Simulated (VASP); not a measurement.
# Mg4Te3S (Pmm2) in VASP: single point with PBEsol

Aim: the single point of Mg4Te3S with PBEsol.

Program: VASP 6.6.1. These are calculated values, not measurements. Logs are shortened: lines on timing, memory, paths and dates and some standing lists are left out, and cuts for length are marked.

### Step 1. The cell of the first run

It takes space group Pmm2 (No. 25, orthorhombic). Conventional cell: a = 4.459 Å, b = 8.984 Å, c = 6.252 Å, α = 90.00°, β = 90.00°, γ = 90.00°. Mg (site symmetry m) has 1 S at 2.50 Å and 3 Te at 2.79 to 2.83 Å within 3.3 Å. Within 3.7 Å of Mg (site symmetry mm2) lie 4 Te at 2.78 to 2.79 Å. Within 3.4 Å of Mg (site symmetry mm2) lie 2 S at 2.58 Å and 2 Te at 2.81 Å. Within 3.7 Å of Te (site symmetry m) lie 4 Mg at 2.79 to 2.81 Å. Within 3.7 Å of Te (site symmetry mm2) lie 4 Mg at 2.78 to 2.83 Å. S (site symmetry mm2) has 4 Mg at 2.50 to 2.58 Å within 3.3 Å.

### Step 2. Single point, PBEsol

File INCAR:

```
SYSTEM = Mg4Te3S
ALGO     = Normal         ! electronic algorithm
EDIFF    = 1E-6           ! SCF threshold, eV
ENCUT    = 520            ! plane-wave cutoff, eV
GGA      = PS             ! functional
ISIF     = 2              ! what is computed and relaxed
ISMEAR   = 0              ! smearing method
LASPH    = .True.         ! aspherical terms in the spheres
LCHARG   = .False.        ! write CHGCAR
LREAL    = .False.        ! projectors in reciprocal space
LWAVE    = .False.        ! write WAVECAR
NBANDS   = 26             ! bands
NELM     = 100            ! most SCF steps
PREC     = Accurate       ! precision mode
SIGMA    = 0.01           ! smearing width, eV
```

File KPOINTS:

```
k-points
0
Gamma
  4 2 3
  0 0 0
```

File POSCAR:

```
Mg4Te3S
1.0
    4.4591980000      0.0000000000      0.0000000000
    0.0000000000      8.9838410000      0.0000000000
    0.0000000000      0.0000000000      6.2522580000
Mg Te S
4 3 1
Direct
    0.0000000000      0.2741990000      0.9814590000
    0.5000000000      0.0000000000      0.4916250000
    0.0000000000      0.7258010000      0.9814590000
    0.5000000000      0.5000000000      0.5400610000
    0.5000000000      0.2615470000      0.2504010000
    0.0000000000      0.0000000000      0.7573460000
    0.5000000000      0.7384530000      0.2504010000
    0.0000000000      0.5000000000      0.7472470000
```

Potentials or basis: VASP PAW PBE potentials, release 64 (Mg, Te, S).

Launch:

```
$ cat potpaw_PBE.64/Mg/POTCAR potpaw_PBE.64/Te/POTCAR potpaw_PBE.64/S/POTCAR > POTCAR
$ mpirun -np 1 vasp_std > vasp.out
```

OUTCAR:

```text
SYSTEM = Mg4Te3S
   EDIFF = 1E-6
   ENCUT = 520
   GGA = PS
   ISIF = 2
   ISMEAR = 0
   LASPH = .True.
   LREAL = .False.
   NELM = 100
   PREC = Accurate

 ion  position               nearest neighbor table
   1  0.000  0.274  0.981-   8 2.50   5 2.79   5 2.79   6 2.83
   2  0.500  0.000  0.492-   6 2.78   6 2.78   7 2.79   5 2.79
   3  0.000  0.726  0.981-   8 2.50   7 2.79   7 2.79   6 2.83
   4  0.500  0.500  0.540-   8 2.58   8 2.58   5 2.81   7 2.81
   5  0.500  0.262  0.250-   2 2.79   1 2.79   1 2.79   4 2.81
   6  0.000  0.000  0.757-   2 2.78   2 2.78   3 2.83   1 2.83
   7  0.500  0.738  0.250-   2 2.79   3 2.79   3 2.79   4 2.81
   8  0.000  0.500  0.747-   1 2.50   3 2.50   4 2.58   4 2.58

  LATTYP: Found a simple orthorhombic cell.
 ALAT       =     4.4591980000
 B/A-ratio  =     1.4021036967
 C/A-ratio  =     2.0146764059

  Lattice vectors:

 A1 = (  -4.4591980000,   0.0000000000,   0.0000000000)
 A2 = (   0.0000000000,   0.0000000000,   6.2522580000)
 A3 = (   0.0000000000,   8.9838410000,   0.0000000000)

Analysis of symmetry for initial positions (statically):
=====================================================================
 Subroutine PRICEL returns:
 Original cell was already a primitive cell.

 Routine SETGRP: Setting up the symmetry group for a
 simple orthorhombic supercell.

 Subroutine GETGRP returns: Found  4 space group operations
 (whereof  4 operations were pure point group operations)
 out of a pool of  8 trial point group operations.

The static configuration has the point symmetry C_2v.

Analysis of symmetry for dynamics (positions and initial velocities):
=====================================================================
 Subroutine PRICEL returns:
 Original cell was already a primitive cell.

 Routine SETGRP: Setting up the symmetry group for a
 simple orthorhombic supercell.

 Subroutine GETGRP returns: Found  4 space group operations
 (whereof  4 operations were pure point group operations)
 out of a pool of  8 trial point group operations.

The dynamic configuration has the point symmetry C_2v.

 Subroutine INISYM returns: Found  4 space group operations
 (whereof  4 operations are pure point group operations),
 and found     1 'primitive' translations

----------------------------------------------------------------------------------------

                                     Primitive cell

  volume of cell :     250.4700

  direct lattice vectors                    reciprocal lattice vectors
     4.459198000  0.000000000  0.000000000     0.224255572  0.000000000  0.000000000
     0.000000000  8.983841000  0.000000000     0.000000000  0.111310964  0.000000000
     0.000000000  0.000000000  6.252258000     0.000000000  0.000000000  0.159942216

  length of vectors
     4.459198000  8.983841000  6.252258000     0.224255572  0.111310964  0.159942216

  position of ions in fractional coordinates (direct lattice)
     0.000000000  0.274199000  0.981459000
     0.500000000  0.000000000  0.491625000
     0.000000000  0.725801000  0.981459000
     0.500000000  0.500000000  0.540061000
     0.500000000  0.261547000  0.250401000
     0.000000000  0.000000000  0.757346000
     0.500000000  0.738453000  0.250401000
     0.000000000  0.500000000  0.747247000

  ion indices of the primitive-cell ions
   primitive index   ion index
                 1           1
                 2           2
                 3           3
                 4           4
                 5           5
                 6           6
                 7           7
                 8           8

----------------------------------------------------------------------------------------

 KPOINTS: k-points

Automatic generation of k-mesh.
 Grid dimensions read from file:
 generate k-points for:    4    2    3

 Generating k-lattice:

  Cartesian coordinates                     Fractional coordinates (reciprocal lattice)
     0.056063893  0.000000000  0.000000000     0.250000000  0.000000000  0.000000000
     0.000000000  0.055655482  0.000000000     0.000000000  0.500000000  0.000000000
     0.000000000  0.000000000  0.053314072     0.000000000  0.000000000  0.333333333

  Length of vectors
     0.056063893  0.055655482  0.053314072

  Shift w.r.t. Gamma in fractional coordinates (k-lattice)
     0.000000000  0.000000000  0.000000000

 Subroutine IBZKPT returns following result:
 ===========================================

 Found     12 irreducible k-points:

 Following reciprocal coordinates:
            Coordinates               Weight
  0.000000  0.000000  0.000000      1.000000
  0.250000  0.000000  0.000000      2.000000
  0.500000  0.000000  0.000000      1.000000
  0.000000  0.500000  0.000000      1.000000
  0.250000  0.500000  0.000000      2.000000
  0.500000  0.500000  0.000000      1.000000
  0.000000  0.000000  0.333333      2.000000
  0.250000  0.000000  0.333333      4.000000
  0.500000  0.000000  0.333333      2.000000
  0.000000  0.500000  0.333333      2.000000
  0.250000  0.500000  0.333333      4.000000
  0.500000  0.500000  0.333333      2.000000
   k-points           NKPTS =     12   k-points in BZ     NKDIM =     12   number of bands    NBANDS=     26
   number of dos      NEDOS =    301   number of ions     NIONS =      8
   total plane-waves  NPLWV = 120960
   dimension x,y,z NGX =    36 NGY =   70 NGZ =   48
   dimension x,y,z NGXF=    72 NGYF=  140 NGZF=   96
   ions per type =               4   3   1
   NGX,Y,Z   is equivalent  to a cutoff of  13.42, 12.95, 12.76 a.u.
   NGXF,Y,Z  is equivalent  to a cutoff of  26.84, 25.91, 25.53 a.u.
 SYSTEM =  Mg4Te3S
   PREC   = accura    normal or accurate (medium, high low for compatibility)
   ISTART =      0    job   : 0-new  1-cont  2-samecut
   ICHARG =      2    charge: 1-file 2-atom 10-const
   ISPIN  =      1    spin polarized calculation?
   LNONCOLLINEAR =      F non collinear calculations
   LSORBIT =      F    spin-orbit coupling
   LASPH  =      T    aspherical Exc in radial PAW
   ENCUT  =  520.0 eV  38.22 Ry    6.18 a.u.   8.29 16.70 11.63*2*pi/ulx,y,z
   NELM   =    100;   NELMIN=  2; NELMDL= -5     # of ELM steps
   EDIFF  = 0.1E-05   stopping-criterion for ELM
   LREAL  =      F    real-space projection
   EDIFFG = 0.1E-04   stopping-criterion for IOM
   NSW    =      0    number of steps for IOM
   IBRION =     -1    ionic relax: 0-MD 1-quasi-New 2-CG
   NFREE  =      0    steps in history (QN), initial steepest desc. (CG)
   ISIF   =      2    stress and relaxation
   ISYM   =      2    0-nonsym 1-usesym 2-fastsym
   POTIM  = 0.5000    time-step for ionic-motion
   TEBEG  =    0.0;   TEEND  =   0.0 temperature during run
   PSTRESS=    0.0 pullay stress
   NELECT =      32.0000    total number of electrons
   NUPDOWN=      -1.0000    fix difference up-down
   EMIN   =  10.00;   EMAX   =-10.00  energy-range for DOS
   EFERMI =   0.00;   METHOD = LEGACY
   ISMEAR =     0;   SIGMA  =   0.01  broadening in eV -4-tet -1-fermi 0-gaus
   EFERMI_NEDOS =   21; number of points for ismear=-14 and -15
   IALGO  =     38    algorithm
   IMIX   =      4    mixing-type and parameters
     AMIX     =   0.40;   BMIX     =  1.00
     AMIX_MAG =   1.60;   BMIX_MAG =  1.00
  volume/ion in A,a.u.               =      31.31       211.28
  Fermi-wavevector in a.u.,A,eV,Ry     =   0.824530  1.558135  9.249908  0.679849
  Thomas-Fermi vector in A             =   1.936230
   LORBIT       =      0    0 simple, 1 ext, 2 COOP (PROOUT), +10 PAW based schemes
   GGA     = PS    functional components
   LHFCALC =     F    Hartree Fock is set to
   AEXX    =    0.0000 exact exchange contribution
   IVDW    =     0    specifies the selected vdW correction
   LEPSILON=     F    determine dielectric tensor
   LRPA    =     F    only Hartree local field effects (RPA)
 non-spin polarized calculation
 Gauss-broadening in eV      SIGMA  =   0.01
  energy-cutoff  :      520.00
  volume of cell :      250.47
 maximum number of plane-waves:      6786
 NGX is ok and might be reduce to    36
   NGX = 17   NGY = 33   NGZ = 23

 number of electron      31.9999998 magnetization

 Free energy of the ion-electron system (eV)
  ---------------------------------------------------
  ext. energy  EPLUGINS =         0.00000000
  ---------------------------------------------------
  free energy    TOTEN  =       -29.31297544 eV

  energy without entropy =      -29.31297544  energy(sigma->0) =      -29.31297544

 E-fermi :   2.0087     XC(G=0):  -8.0816

 val. band max:        1.9525460015   @ k =   0.0000   0.5000   0.0000
 cond. band min:       3.6712986943   @ k =   0.0000   0.0000   0.0000
 fundamental gap:      1.7187526928
 Fermi energy:         2.0086822365

 k-point     1 :       0.0000    0.0000    0.0000
  band No.  band energies     occupation
      1      -9.8290      2.00000
      2      -8.2585      2.00000
      3      -7.8326      2.00000
      4      -7.6590      2.00000
      5      -1.4380      2.00000
      6      -1.2139      2.00000
[... 18 lines left out ...]
     25       7.5040      0.00000
     26       7.6086      0.00000

 k-point     2 :       0.2500    0.0000    0.0000
  band No.  band energies     occupation
      1      -9.7567      2.00000
      2      -8.0904      2.00000
      3      -7.7122      2.00000
      4      -7.6276      2.00000
      5      -1.2717      2.00000
      6      -1.2570      2.00000
[... 18 lines left out ...]
     25       7.7775      0.00000
     26       7.8955      0.00000

 k-point     3 :       0.5000    0.0000    0.0000
  band No.  band energies     occupation
      1      -9.6810      2.00000
      2      -7.8351      2.00000
      3      -7.6716      2.00000
      4      -7.5806      2.00000
      5      -1.5970      2.00000
      6      -1.4862      2.00000
[... 224 lines left out ...]
 k-point    11 :       0.2500    0.5000    0.3333
  band No.  band energies     occupation
      1      -9.7412      2.00000
      2      -7.9192      2.00000
      3      -7.8643      2.00000
      4      -7.6736      2.00000
      5      -1.3176      2.00000
      6      -1.1182      2.00000
[... 18 lines left out ...]
     25       7.4496      0.00000
     26       7.7214      0.00000

 k-point    12 :       0.5000    0.5000    0.3333
  band No.  band energies     occupation
      1      -9.6758      2.00000
      2      -7.7381      2.00000
      3      -7.6682      2.00000
      4      -7.6635      2.00000
      5      -1.6892      2.00000
      6      -1.3178      2.00000
[... 18 lines left out ...]
     25       7.7272      0.00000
     26       8.3479      0.00000

------------------------ aborting loop because EDIFF is reached ----------------------------------------

  FORCE on cell =-STRESS in cart. coord.  units (eV):
  Direction    XX          YY          ZZ          XY          YZ          ZX
  --------------------------------------------------------------------------------------
  -------------------------------------------------------------------------------------
  Total       -1.7928223     -1.8629629     -2.0351962      0.0000000      0.0000000      0.0000000
  in kB      -11.4681175    -11.9167847    -13.0185063      0.0000000      0.0000000      0.0000000
  external PRESSURE =     -12.1344695 kB  Pullay stress =       0.0000000 kB

 VOLUME and BASIS-vectors are now :
 -----------------------------------------------------------------------------
  energy-cutoff  :      520.00
  volume of cell :      250.47
      direct lattice vectors                 reciprocal lattice vectors
     4.459198000  0.000000000  0.000000000     0.224255572  0.000000000  0.000000000
     0.000000000  8.983841000  0.000000000     0.000000000  0.111310964  0.000000000
     0.000000000  0.000000000  6.252258000     0.000000000  0.000000000  0.159942216

 POSITION                                       TOTAL-FORCE (eV/Angst)
 -----------------------------------------------------------------------------------
      0.00000      2.46336      6.13633        -0.000000      0.035770     -0.000388
      2.22960      0.00000      3.07377        -0.000000      0.000000     -0.077438
      0.00000      6.52048      6.13633        -0.000000     -0.035770     -0.000388
      2.22960      4.49192      3.37660        -0.000000      0.000000      0.066887
      2.22960      2.34970      1.56557         0.000000      0.044991      0.012833
      0.00000      0.00000      4.73512        -0.000000      0.000000      0.001567
      2.22960      6.63414      1.56557         0.000000     -0.044991      0.012833
      0.00000      4.49192      4.67198        -0.000000      0.000000     -0.015907
 -----------------------------------------------------------------------------------
    total drift:                               -0.000000     -0.000000      0.000009

  FREE ENERGIE OF THE ION-ELECTRON SYSTEM (eV)
  ---------------------------------------------------
  free  energy   TOTEN  =       -29.3129754399 eV

  energy  without entropy=      -29.3129754399  energy(sigma->0) =      -29.31297544
```

It took 2.3 min on 1 thread of Intel Xeon 8259CL, shared host; peak memory 0.37 GiB.

Results:

| Item | Value |
| --- | --- |
| Free energy | -29.3130 eV |
| Pressure | -1.2 GPa |
| Largest force | 0.077 eV/Å |
| Band gap on the k mesh | 1.72 eV (least direct gap 1.79 eV) |

Forces on the atoms (eV/Å):
```
Mg   0.000  0.036  0.000
Mg   0.000  0.000 -0.077
Mg   0.000 -0.036  0.000
Mg   0.000  0.000  0.067
Te   0.000  0.045  0.013
Te   0.000  0.000  0.002
Te   0.000 -0.045  0.013
S    0.000  0.000 -0.016
```

Stress tensor (GPa, compression positive):
```
-1.15  0.00  0.00
 0.00 -1.19  0.00
 0.00  0.00 -1.30
```

Levels at points of the mesh, in eV from the valence-band top:
| k point | band 12 | band 13 | band 14 | band 15 | band 16 | band 17 | band 18 | band 19 | band 20 | band 21 |
| --- | --- | --- | --- | --- | --- | --- | --- | --- | --- | --- |
| (0.00, 0.00, 0.00) | -0.89 | -0.40 | -0.38 | -0.29 | -0.07 | 1.72 | 2.68 | 3.42 | 4.12 | 4.38 |
| (0.50, 0.00, 0.00) | -1.45 | -1.37 | -1.33 | -0.97 | -0.44 | 2.35 | 2.69 | 3.46 | 3.55 | 3.95 |
| (0.00, 0.50, 0.00) | -1.12 | -0.93 | -0.58 | -0.43 | 0.00 | 2.66 | 3.16 | 3.59 | 3.64 | 4.63 |
| (0.50, 0.50, 0.00) | -1.54 | -1.41 | -1.35 | -1.22 | -0.98 | 3.21 | 3.31 | 3.66 | 3.71 | 4.15 |

Caveat: the PAW data sets were made with another functional, which shifts forces and pressure a little; spin-orbit coupling is left out, which moves the levels of the heavy elements; an odd mesh through Γ misses points on the zone boundary, where band edges can lie.
